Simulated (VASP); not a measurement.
# CsBa3 (I4/mmm) in VASP: single point with PBE

Aim: the single point of CsBa3 with PBE.

Everything below comes from runs of VASP 6.6.1. Logs are shortened: lines on timing, memory, paths and dates and some standing lists are left out, and cuts for length are marked.

## Step 1: The cell of the first run

Symmetry: I4/mmm, No. 139, tetragonal system. Conventional cell: a = 6.302 Å, b = 6.302 Å, c = 13.411 Å, α = 90.00°, β = 90.00°, γ = 90.00°. Cs (site symmetry 4/mmm) has 12 Ba at 4.46 to 4.60 Å within 5.8 Å. Ba (site symmetry -4m2) has 8 Ba at 4.46 to 4.60 Å and 4 Cs at 4.60 Å within 5.8 Å. Within 5.8 Å of Ba (site symmetry 4/mmm) lie 4 Cs at 4.46 Å and 8 Ba at 4.60 Å.

## Step 2: Single point, PBE (strained)

The input, INCAR:

```
SYSTEM = CsBa3
ALGO = Normal
EDIFF = 1E-7
ENCUT = 520
GGA = PE
ISIF = 2
ISMEAR = 0
LASPH = .TRUE.
LCHARG = .TRUE.
LELF = .TRUE.
LREAL = .FALSE.
LVHAR = .TRUE.
LWAVE = .FALSE.
NBANDS = 28
NELM = 100
PREC = Accurate
SIGMA = 0.1
```

The input, KPOINTS:

```
k-points
0
G
  10 10 10
  0 0 0
```

The input, POSCAR:

```
CsBa3
1.0
   -3.1510896820      3.1510896820      6.7055503525
    3.1510896820     -3.1510896820      6.7055503525
    3.1510896820      3.1510896820     -6.7055503525
Cs Ba
1 3
Direct
    0.0000000000      0.0000000000      0.0000000000
    0.7500000000      0.2500000000      0.5000000000
    0.2500000000      0.7500000000      0.5000000000
    0.5000000000      0.5000000000      0.0000000000
```

Potentials or basis: VASP PAW PBE potentials, release 64 (Cs_sv, Ba_sv).

The run is started by

```console
cat potpaw_PBE.64/Cs_sv/POTCAR potpaw_PBE.64/Ba_sv/POTCAR > POTCAR
mpirun -np 1 vasp_std > vasp.out
```

OUTCAR:

```text
SYSTEM = CsBa3
   EDIFF = 1E-7
   ENCUT = 520
   GGA = PE
   ISIF = 2
   ISMEAR = 0
   LASPH = .TRUE.
   LREAL = .FALSE.
   NELM = 100
   PREC = Accurate

 ion  position               nearest neighbor table
   1  0.000  0.000  0.000-
   2  0.750  0.250  0.500-   3 4.46   3 4.46   3 4.46   3 4.46   4 4.60   4 4.60   4 4.60   4 4.60

   3  0.250  0.750  0.500-   2 4.46   2 4.46   2 4.46   2 4.46   4 4.60   4 4.60   4 4.60   4 4.60

   4  0.500  0.500  0.000-   3 4.60   2 4.60   2 4.60   3 4.60   2 4.60   3 4.60   3 4.60   2 4.60

  LATTYP: Found a body centered tetragonal cell.
 ALAT       =     6.3021793640
 C/A-ratio  =     2.1280099995

  Lattice vectors:

 A1 = (  -3.1510896820,   3.1510896820,   6.7055503525)
 A2 = (   3.1510896820,  -3.1510896820,   6.7055503525)
 A3 = (   3.1510896820,   3.1510896820,  -6.7055503525)

Analysis of symmetry for initial positions (statically):
=====================================================================
 Subroutine PRICEL returns:
 Original cell was already a primitive cell.

 Routine SETGRP: Setting up the symmetry group for a
 body centered tetragonal supercell.

 Subroutine GETGRP returns: Found 16 space group operations
 (whereof 16 operations were pure point group operations)
 out of a pool of 16 trial point group operations.

The static configuration has the point symmetry D_4h.

Analysis of symmetry for dynamics (positions and initial velocities):
=====================================================================
 Subroutine PRICEL returns:
 Original cell was already a primitive cell.

 Routine SETGRP: Setting up the symmetry group for a
 body centered tetragonal supercell.

 Subroutine GETGRP returns: Found 16 space group operations
 (whereof 16 operations were pure point group operations)
 out of a pool of 16 trial point group operations.

The dynamic configuration has the point symmetry D_4h.

 Subroutine INISYM returns: Found 16 space group operations
 (whereof 16 operations are pure point group operations),
 and found     1 'primitive' translations

----------------------------------------------------------------------------------------

                                     Primitive cell

  volume of cell :     266.3275

  direct lattice vectors                    reciprocal lattice vectors
    -3.151089682  3.151089682  6.705550353     0.000000000  0.158675268  0.074565095
     3.151089682 -3.151089682  6.705550353     0.158675268  0.000000000  0.074565095
     3.151089682  3.151089682 -6.705550353     0.158675268  0.158675268  0.000000000

  length of vectors
     8.051281755  8.051281755  8.051281755     0.175321973  0.175321973  0.224400716

  position of ions in fractional coordinates (direct lattice)
     0.000000000  0.000000000  0.000000000
     0.750000000  0.250000000  0.500000000
     0.250000000  0.750000000  0.500000000
     0.500000000  0.500000000  0.000000000

  ion indices of the primitive-cell ions
   primitive index   ion index
                 1           1
                 2           2
                 3           3
                 4           4

----------------------------------------------------------------------------------------

 KPOINTS: k-points

Automatic generation of k-mesh.
 Grid dimensions read from file:
 generate k-points for:   10   10   10

 Generating k-lattice:

  Cartesian coordinates                     Fractional coordinates (reciprocal lattice)
     0.000000000  0.015867527  0.007456510     0.100000000  0.000000000  0.000000000
     0.015867527  0.000000000  0.007456510     0.000000000  0.100000000  0.000000000
     0.015867527  0.015867527  0.000000000     0.000000000  0.000000000  0.100000000

  Length of vectors
     0.017532197  0.017532197  0.022440072

  Shift w.r.t. Gamma in fractional coordinates (k-lattice)
     0.000000000  0.000000000  0.000000000

 Subroutine IBZKPT returns following result:
 ===========================================

 Found    102 irreducible k-points:

 Following reciprocal coordinates:
            Coordinates               Weight
  0.000000  0.000000  0.000000      1.000000
  0.100000  0.000000  0.000000      8.000000
  0.200000  0.000000  0.000000      8.000000
  0.300000 -0.000000  0.000000      8.000000
  0.400000  0.000000  0.000000      8.000000
  0.500000 -0.000000  0.000000      4.000000
[... 16 lines left out ...]
  0.300000  0.300000  0.000000      8.000000
  0.400000  0.300000  0.000000     16.000000
 [... further k-points ...]
   k-points           NKPTS =    102   k-points in BZ     NKDIM =    102   number of bands    NBANDS=     28
   number of dos      NEDOS =    301   number of ions     NIONS =      4
   total plane-waves  NPLWV = 216000
   dimension x,y,z NGX =    60 NGY =   60 NGZ =   60
   dimension x,y,z NGXF=   120 NGYF=  120 NGZF=  120
   ions per type =               1   3
   NGX,Y,Z   is equivalent  to a cutoff of  12.39, 12.39, 12.39 a.u.
   NGXF,Y,Z  is equivalent  to a cutoff of  24.78, 24.78, 24.78 a.u.
 SYSTEM =  CsBa3
   PREC   = accura    normal or accurate (medium, high low for compatibility)
   ISTART =      0    job   : 0-new  1-cont  2-samecut
   ICHARG =      2    charge: 1-file 2-atom 10-const
   ISPIN  =      1    spin polarized calculation?
   LNONCOLLINEAR =      F non collinear calculations
   LSORBIT =      F    spin-orbit coupling
   LASPH  =      T    aspherical Exc in radial PAW
   ENCUT  =  520.0 eV  38.22 Ry    6.18 a.u.  14.97 14.97 14.97*2*pi/ulx,y,z
   NELM   =    100;   NELMIN=  2; NELMDL= -5     # of ELM steps
   EDIFF  = 0.1E-06   stopping-criterion for ELM
   LREAL  =      F    real-space projection
   EDIFFG = 0.1E-05   stopping-criterion for IOM
   NSW    =      0    number of steps for IOM
   IBRION =     -1    ionic relax: 0-MD 1-quasi-New 2-CG
   NFREE  =      0    steps in history (QN), initial steepest desc. (CG)
   ISIF   =      2    stress and relaxation
   ISYM   =      2    0-nonsym 1-usesym 2-fastsym
   POTIM  = 0.5000    time-step for ionic-motion
   TEBEG  =    0.0;   TEEND  =   0.0 temperature during run
   PSTRESS=    0.0 pullay stress
   NELECT =      39.0000    total number of electrons
   NUPDOWN=      -1.0000    fix difference up-down
   EMIN   =  10.00;   EMAX   =-10.00  energy-range for DOS
   EFERMI =   0.00;   METHOD = LEGACY
   ISMEAR =     0;   SIGMA  =   0.10  broadening in eV -4-tet -1-fermi 0-gaus
   EFERMI_NEDOS =   21; number of points for ismear=-14 and -15
   IALGO  =     38    algorithm
   IMIX   =      4    mixing-type and parameters
     AMIX     =   0.40;   BMIX     =  1.00
     AMIX_MAG =   1.60;   BMIX_MAG =  1.00
  volume/ion in A,a.u.               =      66.58       449.32
  Fermi-wavevector in a.u.,A,eV,Ry     =   0.862895  1.630634 10.130721  0.744587
  Thomas-Fermi vector in A             =   1.980764
   LORBIT       =      0    0 simple, 1 ext, 2 COOP (PROOUT), +10 PAW based schemes
   GGA     = PE    functional components
   LHFCALC =     F    Hartree Fock is set to
   AEXX    =    0.0000 exact exchange contribution
   IVDW    =     0    specifies the selected vdW correction
   LEPSILON=     F    determine dielectric tensor
   LRPA    =     F    only Hartree local field effects (RPA)
 non-spin polarized calculation
 Gauss-broadening in eV      SIGMA  =   0.10
  energy-cutoff  :      520.00
  volume of cell :      266.33
 maximum number of plane-waves:      7200
   NGX = 29   NGY = 29   NGZ = 29

 number of electron      39.0000002 magnetization

 Free energy of the ion-electron system (eV)
  ---------------------------------------------------
  ext. energy  EPLUGINS =         0.00000000
  ---------------------------------------------------
  free energy    TOTEN  =        -5.94442629 eV

  energy without entropy =       -5.91331568  energy(sigma->0) =       -5.92887099

 E-fermi :   1.6238     XC(G=0):  -7.1844

 val. band max:        1.6208783719   @ k =  -0.2000   0.1000   0.0000
 cond. band min:       1.6264608402   @ k =  -0.4000   0.5000   0.4000
 fundamental gap:      0.0055824683
 Fermi energy:         1.6237837800

 k-point     1 :       0.0000    0.0000    0.0000
  band No.  band energies     occupation
      1     -27.5552      2.00000
      2     -27.5262      2.00000
      3     -27.5066      2.00000
      4     -21.2710      2.00000
      5     -12.8299      2.00000
      6     -12.7911      2.00000
[... 20 lines left out ...]
     27       3.4739      0.00000
     28       3.5060      0.00000

 k-point     2 :       0.1000    0.0000    0.0000
  band No.  band energies     occupation
      1     -27.5546      2.00000
      2     -27.5261      2.00000
      3     -27.5072      2.00000
      4     -21.2710      2.00000
      5     -12.8285      2.00000
      6     -12.7886      2.00000
[... 20 lines left out ...]
     27       3.3752      0.00000
     28       3.6219      0.00000

 k-point     3 :       0.2000    0.0000    0.0000
  band No.  band energies     occupation
      1     -27.5531      2.00000
      2     -27.5256      2.00000
      3     -27.5091      2.00000
      4     -21.2710      2.00000
      5     -12.8222      2.00000
      6     -12.7857      2.00000
[... 20 lines left out ...]
     27       3.3128      0.00000
     28       3.6441      0.00000

 k-point     4 :       0.3000   -0.0000    0.0000
  band No.  band energies     occupation
      1     -27.5512      2.00000
      2     -27.5245      2.00000
      3     -27.5121      2.00000
      4     -21.2711      2.00000
      5     -12.8108      2.00000
      6     -12.7889      2.00000
[... 578 lines left out ...]
     27       3.4396      0.00000
     28       3.5395      0.00000

 k-point    23 :       0.3000    0.3000    0.0000
  band No.  band energies     occupation
      1     -27.5485      2.00000
      2     -27.5238      2.00000
      3     -27.5153      2.00000
      4     -21.2709      2.00000
      5     -12.8376      2.00000
      6     -12.8136      2.00000
[... 20 lines left out ...]
     27       3.0574      0.00000
     28       3.4938      0.00000

 k-point    24 :       0.4000    0.3000    0.0000
  band No.  band energies     occupation
      1     -27.5480      2.00000
      2     -27.5221      2.00000
      3     -27.5174      2.00000
      4     -21.2709      2.00000
      5     -12.8368      2.00000
      6     -12.8251      2.00000
[... 20 lines left out ...]
     27       3.0061      0.00000
     28       3.4540      0.00000

 [... further k-points ...]
[... 5 lines left out ...]
  --------------------------------------------------------------------------------------
  -------------------------------------------------------------------------------------
  Total        1.0185275      1.0185275      0.8052013      0.0000000     -0.0000000      0.0000000
  in kB        6.1272754      6.1272754      4.8439436      0.0000000     -0.0000000      0.0000000
  external PRESSURE =       5.6994982 kB  Pullay stress =       0.0000000 kB

 VOLUME and BASIS-vectors are now :
 -----------------------------------------------------------------------------
  energy-cutoff  :      520.00
  volume of cell :      266.33
      direct lattice vectors                 reciprocal lattice vectors
    -3.151089682  3.151089682  6.705550353     0.000000000  0.158675268  0.074565095
     3.151089682 -3.151089682  6.705550353     0.158675268  0.000000000  0.074565095
     3.151089682  3.151089682 -6.705550353     0.158675268  0.158675268  0.000000000

 POSITION                                       TOTAL-FORCE (eV/Angst)
 -----------------------------------------------------------------------------------
      0.00000      0.00000      0.00000         0.000000     -0.000000      0.000000
      0.00000      3.15109      3.35278        -0.000000     -0.000000     -0.000000
      3.15109      0.00000      3.35278        -0.000000      0.000000      0.000000
      0.00000      0.00000      6.70555         0.000000     -0.000000      0.000000
 -----------------------------------------------------------------------------------
    total drift:                               -0.000000     -0.000000      0.000000

  FREE ENERGIE OF THE ION-ELECTRON SYSTEM (eV)
  ---------------------------------------------------
  free  energy   TOTEN  =        -5.9444262890 eV

  energy  without entropy=       -5.9133156833  energy(sigma->0) =       -5.92887099
```

It took 10 min on 1 thread of Intel Xeon Platinum 8559C (Emerald Rapids), shared host; peak memory 0.94 GiB.

Results:

```
Free energy            : -5.9444 eV
Pressure               : 0.6 GPa
Band gap on the k mesh : zero (an odd number of electrons rules out a gap without spin polarisation)
```

Caveat: the cell differs from its parent crystal (strained); spin-orbit coupling is left out, which moves the levels of the heavy elements.
